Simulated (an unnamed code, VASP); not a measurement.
# Be2C: VASP beside the unnamed code

One calculation is typed for both programs; each brings its own data sets and cutoff. How far apart do they land? The cell comes out of the VASP series on this material, whose earlier steps may have relaxed, scaled or displaced it; both programs get it as it stands.

Main program and level: unnamed code; plane waves, with VASP 6.6.1 beside it; relaxation of cell and atoms at LDA and relaxation of cell and atoms at PBEsol with D3(BJ).

## 1. Set-up

The structure is cubic, space group Fm-3m (No. 225). The conventional cell has a = 4.272 Å, b = 4.272 Å, c = 4.272 Å, α = 90.00°, β = 90.00°, γ = 90.00°. Nearest to C lie 8 Be at 1.85 Å. Be has 4 C at 1.85 Å nearest. Farther neighbours are not listed.

Structure file:

```
C Be
1.0
     0.00000    2.13603    2.13603
     2.13603    0.00000    2.13603
     2.13603    2.13603    0.00000
C Be
1 2
Direct
  0.00000 0.00000 0.00000
  0.75000 0.75000 0.75000
  0.25000 0.25000 0.25000
```

## 2. VASP: relaxation of cell and atoms, LDA

The relaxed volume is the usual yardstick between codes: its relative difference is about their pressure difference at one cell divided by the bulk modulus.

Lines of VASP's logs that name or quote its potential files are left out.

The input, INCAR:

```
SYSTEM = Be2C
PREC = Accurate
ENCUT = 520
EDIFF = 1E-06
NELM = 100
ISMEAR = 0
SIGMA = 0.03
LREAL = .FALSE.
ALGO = Normal
GGA = CA
NBANDS = 10
LORBIT = 11
LWAVE = .FALSE.
LCHARG = .FALSE.
KPAR = 4
IBRION = 2
NSW = 50
ISIF = 3
EDIFFG = -0.006
```

The input, POSCAR:

```
Be2C
1.0
    0.0000000000      2.1360262544      2.1360262544
    2.1360262544      0.0000000000      2.1360262544
    2.1360262544      2.1360262544      0.0000000000
C Be
1 2
Direct
    0.0000000000      0.0000000000      0.0000000000
    0.7500000000      0.7500000000      0.7500000000
    0.2500000000      0.2500000000      0.2500000000
```

The input, KPOINTS:

```
Automatic mesh
0
Gamma
8 8 8
0 0 0
```

The projector-augmented-wave data sets are C and Be (LDA family, release 64).

Run with:

```
$ mpirun -np 4 vasp_std
```

Numbers of over 12 decimals in the logs are rounded to 6 here.

What it wrote:

```text
[banner, memory and clock lines left out]
running    4 mpi-ranks, on    1 nodes
 distrk:  each k-point on    1 cores,    4 groups
 distr:  one band on    1 cores,    1 groups

 POSCAR found type information on POSCAR C Be
 POSCAR found :  2 types and       3 ions
 LDA part: xc-table for (Slater(with rela. corr.)+CA(PZ))
 , standard interpolation
 POSCAR, INCAR and KPOINTS ok, starting setup
 FFT: planning ... GRIDC
 FFT: planning ... GRID_SOFT
 FFT: planning ... GRID
 WAVECAR not read
 entering main loop
       N       E                     dE             d eps       ncg     rms          rms(c)
DAV:   1     0.123923774286E+01    0.12392E+01   -0.39224E+03   580   0.717E+02
DAV:   2    -0.200988545725E+02   -0.21338E+02   -0.19564E+02   794   0.111E+02
DAV:   3    -0.206670031884E+02   -0.56815E+00   -0.56670E+00   736   0.159E+01
DAV:   4    -0.206689274376E+02   -0.19242E-02   -0.19237E-02   718   0.101E+00
DAV:   5    -0.206689310103E+02   -0.35727E-05   -0.35725E-05   694   0.380E-02    0.561E+00
DAV:   6    -0.195235601627E+02    0.11454E+01   -0.34371E+00   618   0.963E+00    0.220E+00
DAV:   7    -0.194516394007E+02    0.71921E-01   -0.19158E-01   696   0.296E+00    0.128E+00
DAV:   8    -0.194304538392E+02    0.21186E-01   -0.16737E-02   600   0.975E-01    0.201E-01
DAV:   9    -0.194302563313E+02    0.19751E-03   -0.49491E-04   674   0.139E-01    0.996E-02
DAV:  10    -0.194302549923E+02    0.13390E-05   -0.64511E-05   732   0.572E-02    0.597E-03
DAV:  11    -0.194302543162E+02    0.67611E-06   -0.38762E-06   626   0.116E-02
   1 F= -.19430254E+02 E0= -.19430254E+02  d E =-.194303E+02
 curvature:   0.00 expect dE= 0.000E+00 dE for cont linesearch  0.000E+00
 trial: gam= 0.00000 g(F)=  0.271E-48 g(S)=  0.317E-05 ort = 0.000E+00 (trialstep = 0.100E+01)
 search vector abs. value=  0.317E-05
 reached required accuracy - stopping structural energy minimisation
```

OUTCAR, selected parts (step 2):

```text
ion  position               nearest neighbor table
   1  0.000  0.000  0.000-   2 1.85   2 1.85   2 1.85   2 1.85   3 1.85   3 1.85   3 1.85   3 1.85

  LATTYP: Found a face centered cubic cell.
 ALAT       =     4.2720525088

 Subroutine GETGRP returns: Found 48 space group operations
 (whereof 48 operations were pure point group operations)

The static configuration has the point symmetry O_h .

 Found     29 irreducible k-points:

   k-points           NKPTS =     29   k-points in BZ     NKDIM =     29   number of bands    NBANDS=     10

   dimension x,y,z NGX =    24 NGY =   24 NGZ =   24
   dimension x,y,z NGXF=    48 NGYF=   48 NGZF=   48

   ENCUT  =  520.0 eV  38.22 Ry    6.18 a.u.   5.62  5.62  5.62*2*pi/ulx,y,z

   NELECT =       8.0000    total number of electrons

 k-points in reciprocal lattice and weights: Automatic mesh
   0.00000000  0.00000000  0.00000000       0.002
   0.12500000  0.00000000  0.00000000       0.016
   0.25000000  0.00000000  0.00000000       0.016
   0.37500000  0.00000000  0.00000000       0.016
   0.50000000  0.00000000  0.00000000       0.008
   0.12500000  0.12500000  0.00000000       0.012
   0.25000000  0.12500000  0.00000000       0.047
   0.37500000  0.12500000  0.00000000       0.047
   0.50000000  0.12500000  0.00000000       0.047
[...]
-0.37500000  0.50000000  0.12500000       0.023
  -0.25000000  0.50000000  0.25000000       0.012

 average (electrostatic) potential at core
       1 -49.9968       2 -28.7974       3 -28.7974

 E-fermi :   8.0732

 k-point     1 :       0.0000    0.0000    0.0000
  band No.  band energies     occupation
      1      -7.2363      2.00000
      2       7.9195      2.00000
      3       7.9195      2.00000
      4       7.9195      2.00000
      5      12.0152      0.00000
      6      12.0152      0.00000
      7      12.0152      0.00000
      8      15.2361      0.00000
      9      21.2510      0.00000
    ...

 k-point     2 :       0.1250    0.0000    0.0000
  band No.  band energies     occupation
      1      -6.9841      2.00000
      2       5.9986      2.00000
      3       7.4518      2.00000
      4       7.4518      2.00000
      5      12.6845      0.00000
      6      12.6845      0.00000
      7      13.2515      0.00000
      8      15.7013      0.00000
      9      19.8744      0.00000
    ...

 k-point     3 :       0.2500    0.0000    0.0000
  band No.  band energies     occupation
      1      -6.2421      2.00000
      2       2.9943      2.00000
      3       6.6995      2.00000
      4       6.6995      2.00000
      5      13.4154      0.00000
      6      13.4154      0.00000
      7      14.4508      0.00000
      8      16.7539      0.00000
      9      19.3787      0.00000
    ...

  Total        0.0081057      0.0081057      0.0081057      0.0000000     -0.0000000      0.0000000
  in kB        0.6662731      0.6662731      0.6662731      0.0000000     -0.0000000      0.0000000
  external PRESSURE =       0.6662731 kB  Pullay stress =       0.0000000 kB

  energy-cutoff  :      520.00
  volume of cell :       19.49
      direct lattice vectors                 reciprocal lattice vectors
     0.000000000  2.136026254  2.136026254    -0.234079520  0.234079520  0.234079520
     2.136026254  0.000000000  2.136026254     0.234079520 -0.234079520  0.234079520
     2.136026254  2.136026254  0.000000000     0.234079520  0.234079520 -0.234079520

 POSITION                                       TOTAL-FORCE (eV/Angst)
 -----------------------------------------------------------------------------------
      0.00000      0.00000      0.00000         0.000000     -0.000000      0.000000
      3.20404      3.20404      3.20404        -0.000000      0.000000      0.000000
      1.06801      1.06801      1.06801        -0.000000     -0.000000     -0.000000
 -----------------------------------------------------------------------------------
    total drift:                               -0.000000      0.000000     -0.000000

  FREE ENERGIE OF THE ION-ELECTRON SYSTEM (eV)
  ---------------------------------------------------
  free  energy   TOTEN  =       -19.4302543162 eV

  energy  without entropy=      -19.4302543162  energy(sigma->0) =      -19.43025432

 reached required accuracy - stopping structural energy minimisation

 total charge
# of ion       s       p       d       tot
------------------------------------------
    1        0.799   1.732   0.000   2.530
    2        0.437   0.888   0.000   1.325
    3        0.437   0.888   0.000   1.325
--------------------------------------------------
tot          1.673   3.508   0.000   5.181

[... 3 further parts left out ...]
```

CONTCAR:

```
Be2C
   1.00000000000000
     0.0000000000000000    2.1360262543999999    2.1360262543999999
     2.1360262543999999    0.0000000000000000    2.1360262543999999
     2.1360262543999999    2.1360262543999999    0.0000000000000000
  C               Be
     1     2
Direct
     0.0000000000000000    0.0000000000000000    0.0000000000000000
     0.7500000000000000    0.7500000000000000    0.7500000000000000
     0.2500000000000000    0.2500000000000000    0.2500000000000000
```

## 3. The unnamed code: relaxation of cell and atoms, LDA

The unnamed code runs on its default PAW (the set named soft_2) files.

The same cell, functional (in two slightly different forms), mesh and smearing now go to the unnamed code, which takes its cutoff from its data sets.

The input, input.yaml:

```yaml
crystal:
  lattice:
    - [0.0, 2.1360262544, 2.1360262544]
    - [2.1360262544, 0.0, 2.1360262544]
    - [2.1360262544, 2.1360262544, 0.0]
  atoms:
    - { symbol: C, position: [0.0, 0.0, 0.0] }
    - { symbol: Be, position: [0.75, 0.75, 0.75] }
    - { symbol: Be, position: [0.25, 0.25, 0.25] }
hamiltonian:
  xc: lda
  pseudopotentials: { kind: paw }
kpoints:
  mp_grid: { grid: [8, 8, 8] }
scf:
  occupations: { method: gaussian, width: 0.03 }
relax:
  f_tol: 0.01
  max_steps: 60
  cell: { stress_tol: 0.05 }
output:
  forces: true
  stress: true
```

Run with:

```
$ dft run input.yaml --threads 4 --pin off --max-ram 9216MiB --backend cpu --events-out ev --progress --plain --runs-dir out
```

What it wrote:

```text
Engine: dft, x86_64-unknown-linux-gnu
Pseudopotentials: kind: paw
Pseudopotential: C, paw, valence charge 4, recommended cutoff 420 eV (normal), C.paw
Pseudopotential: Be, paw, valence charge 2, recommended cutoff 420 eV (normal), Be.paw
Functional definition: SPW92
  exchange = slater_x
  correlation = pw_c
Crystal: 3 atoms, lattice volume = 19.492 Å³
Basis set: ecut = 420 eV, 339 PW (Γ)
Bands: 8, of which v1, the nominal top of the filled ones, is band 4 counted from 1 (3 counted from 0)
Symmetry: 48 space group operations
Space group: Fm-3m (ITA 225), of the structure as read, at distance tolerance 2.7e-5 Å
k-points: 29 of 512
Non-local potential: C, projectors of the file, l = 0: 2, l = 1: 2, l = 2: 1
Non-local potential: Be, projectors of the file, l = 0: 2, l = 1: 2, l = 2: 1
PAW form: soft (Blöchl's): semilocal exchange-correlation on the pseudo side does not see the compensation charge
PAW frozen core: C, regenerated for the run's functional, and the local potential with it (the file was generated under x = pbe(κ = 0.804, μ = 0.219515), c = pbe(β = 0.066725))
PAW frozen core: Be, regenerated for the run's functional, and the local potential with it (the file was generated under x = pbe(κ = 0.804, μ = 0.219515), c = pbe(β = 0.066725))
PAW one-centre angular grid: C, 110 points (default); XC on 64 Gauss nodes
PAW one-centre angular grid: Be, 110 points (default); XC on 64 Gauss nodes
Initial density: superposition of atomic densities (neutral atoms: chi_scale 0, normalization atom), corrected by the library's trained network
Initial wavefunctions: pseudopotential atomic-orbital guess
Functional: x = slater, c = lda
SCF iter   1: F=—  HF=-420.357603 eV  |F-HF|=—  |Δ(HF+E_count)|=         —  Δρ=4.52e-3  dr2=2.25e-3  ethr=1.77e-3  ⟨swp⟩=5.8  Hψ=1778  notcnv=0
preconditioner: auto → none  [insulator: Δε(μ)=1.183 eV  Ē_g=14.191 eV  σ=0.030 eV  W_gap=1.00  n_scr=0 (ndim 8)  ℏωp=23.8 eV  f_vac=0.000  D(μ)=0.00/eV (n_scr^D=0)  ε∞_Penn≈3.8]
SCF iter   2: F=—  HF=-420.356591 eV  |F-HF|=—  |Δ(HF+E_count)|=   1.01e-3  Δρ=2.24e-3  dr2=3.62e-4  ethr=2.81e-5  ⟨swp⟩=1.1  Hψ=467  notcnv=0
SCF iter   3: F=—  HF=-420.356372 eV  |F-HF|=—  |Δ(HF+E_count)|=   2.19e-4  Δρ=5.77e-4  dr2=6.30e-5  ethr=4.53e-6  ⟨swp⟩=2.1  Hψ=338  notcnv=0
SCF iter   4: F=—  HF=-420.356345 eV  |F-HF|=—  |Δ(HF+E_count)|=   2.66e-5  Δρ=2.47e-5  dr2=6.99e-8  ethr=7.88e-7  ⟨swp⟩=2.3  Hψ=315  notcnv=0
iter 5 did not close the SCF: its close was put off for the readings that it lacked (scf_convergence_deferred on its scf_iter line)
SCF iter   5: F=-420.356345 eV  HF=-420.356345 eV  |F-HF|=3.69e-9  |Δ(HF+E_count)|=   2.62e-8  Δρ=5.52e-6  dr2=4.19e-9  ethr=8.74e-10  ⟨swp⟩=2.0  Hψ=340  notcnv=0
SCF iter   6: F=-420.356345 eV  HF=-420.356345 eV  |F-HF|=4.74e-11  |Δ(HF+E_count)|=   2.03e-9  Δρ=7.27e-7  dr2=7.46e-11  ethr=5.23e-11  ⟨swp⟩=1.4  Hψ=698  notcnv=0
SCF 1 converged in 6 iterations: F = -420.356345 eV  dr2 = 7.46e-11
  greatest PAW one-centre occupation: 0.618 electrons in one spin orbital (limit 2), on the C atom at site 0 (counted from 0), in its partial waves of l = 0
relax step   1: F+E_penalty+E_count = -420.35634525 eV  Δ(F+E_penalty+E_count) = +0.000e0 eV  max|allowed force component| = 5.860e-17 eV/Å  Δτ_max = 0.0000 Å  P = -0.564 GPa  Ω = 19.492 Å³  (6 SCF iters, dr2 threshold 1.00e-7 eV, accepted)
[...]
relax step   2: F+E_penalty+E_count = -420.35645889 eV  Δ(F+E_penalty+E_count) = -1.136e-4 eV  max|allowed force component| = 1.079e-16 eV/Å  Δτ_max = 0.0000 Å  P = -0.317 GPa  Ω = 19.470 Å³  energy of the carried Pulay correction = +5.304e-5 eV  (3 SCF iters, dr2 threshold 3.00e-7 eV, accepted)
[...]
relax step   3: F+E_penalty+E_count = -420.35655474 eV  Δ(F+E_penalty+E_count) = -9.584e-5 eV  max|allowed force component| = 8.943e-17 eV/Å  Δτ_max = 0.0000 Å  P = +0.001 GPa  Ω = 19.441 Å³  energy of the carried Pulay correction = +1.211e-4 eV  (3 SCF iters, dr2 threshold 2.52e-7 eV, accepted)
[...]
relax step   4: F+E_penalty+E_count = -420.35647578 eV  Δ(F+E_penalty+E_count) = +7.896e-5 eV  max|allowed force component| = 9.946e-17 eV/Å  Δτ_max = 0.0000 Å  P = -0.006 GPa  Ω = 19.441 Å³  stress off target by 5.51e-3 GPa  SCF on the basis re-selected at this cell (its energy is not comparable with the rows above)  (4 SCF iters)
basis re-selected at this cell: Δ(F+E_penalty+E_count) = +7.896e-5 eV, ΔP = -0.007 GPa vs the last step (what re-selecting the basis moved, of the pressure what is left beyond the Pulay correction that the steps carried, after the strain that the cell walked since its last selection, with what the two solves' SCF thresholds leave and, on support functions, any second-order correction that the steps lacked; it is no m [...]
SCF converged after 4 iterations
Free energy (F): -420.356476 eV
Harris-Foulkes:  -420.356476 eV  (|F-HF|=4.55e-13)
Internal energy: -420.356476 eV  (E = F + TS)
E sigma→0 (E₀):  -420.356476 eV
Fermi energy:    10.462008 eV
--- Per-component energies (eV) ---
  E_band       = 26.489486
  E_kinetic    = 138.111038
  E_local      = -87.196167  (includes V_loc(G=0)·N_el)
  E_nonlocal   = 37.227696
  E_hartree    = 26.792510
  E_xc         = -89.542486
  E_vxc        = -104.331282  (∫ρ·V_xc dr)
  E_paw        = -202.273016  (= ΣΔE_a)
  E_vpaw       = -10.906811  (= ΣTr[D̂ρ^β])
  E_aug_tail   = 0.000008  (compensation charges beyond the density's cutoff)
  E_ewald      = -243.599465
  E_core_change = 0.123407  (= ΣΔE_core)
  E_smearing   = -0.000000  (= −TS)
  E_closure    = 0.000000  (closes the sum)
  Σ components = -420.356476   (vs F -420.356476, Δ=0.00e0)
--- Forces (eV/Å), atoms counted from 1 ---
  atom   1  C      0.00000000    -0.00000000    -0.00000000
  atom   2  Be    -0.00000000    -0.00000000    -0.00000000
  atom   3  Be    -0.00000000     0.00000000     0.00000000
  max |Σ_I F_I| component: 1.48e-16 eV/Å
--- Stress (GPa, compression-positive) ---
       -0.005510      -0.000000      -0.000000
        0.000000      -0.005510      -0.000000
        0.000000      -0.000000      -0.005510
  P = ⅓ Tr σ = -0.0055 GPa (-0.055 kbar)
--- Relaxed structure (3 steps of the walk, 3 accepted, 1 SCFs on fresh bases) ---
  F+E_penalty+E_count = -420.35647578 eV   max|allowed force component| = 9.946e-17 eV/Å   (the final SCF, on the basis selected at the relaxed cell)
  cell:  # Å, volume = 19.4414 Å³
    - [0, 2.134186, 2.134186]
    - [2.134186, 0, 2.134186]
    - [2.134186, 2.134186, 0]
  atoms:
    - { symbol: C, position: [0, 0, 0] }
    - { symbol: Be, position: [0.750000, 0.750000, 0.750000] }
    - { symbol: Be, position: [0.25, 0.25, 0.25] }
```

It took 0.63 s on 4 threads of Intel Xeon Platinum 8375C at 2.90GHz (Ice Lake), shared host; peak memory 0.42 GiB.

## 4. Side by side

Known differences besides the PAW data sets themselves: the two LDA forms differ slightly; both relaxations stop at a tolerance, which leaves soft axes loose, and VASP keeps its plane-wave basis; the cutoff is 420 eV in the unnamed code and 520 eV in VASP; the unnamed code makes its cores anew for this functional, VASP keeps those of its LDA data sets; the unnamed code adds a Pulay correction to the stress that steers its cell, VASP none. Total energies have different zeros and are not compared.

The two programs side by side:

```csv
quantity,unnamed code,VASP,difference
volume (Å³),19.44,19.49,-0.26 %
"edge a after relaxation, in the typed setting (Å)",3.018,3.021,-0.09 %
```

The walks stopped with -0.01 GPa left in the unnamed code and 0.07 GPa in VASP; each walk ends within a tolerance, so the volume difference is uncertain by about these residues over the bulk modulus, most in soft cells.

(Part 1 of 2 ends here.)

[Lines on the potential files, build, host, timing and source positions are cut from VASP's logs without a mark.]

[Logs are printed without paths, hosts, clocks, repeated set-up lines and the standing remarks that a program may print on its own settings, such as how far it seeks lower states.]

[Hosts, paths, dates, database ids (printed as entryN), source tags and the programs' standing remarks are cut or masked in the printed files.]
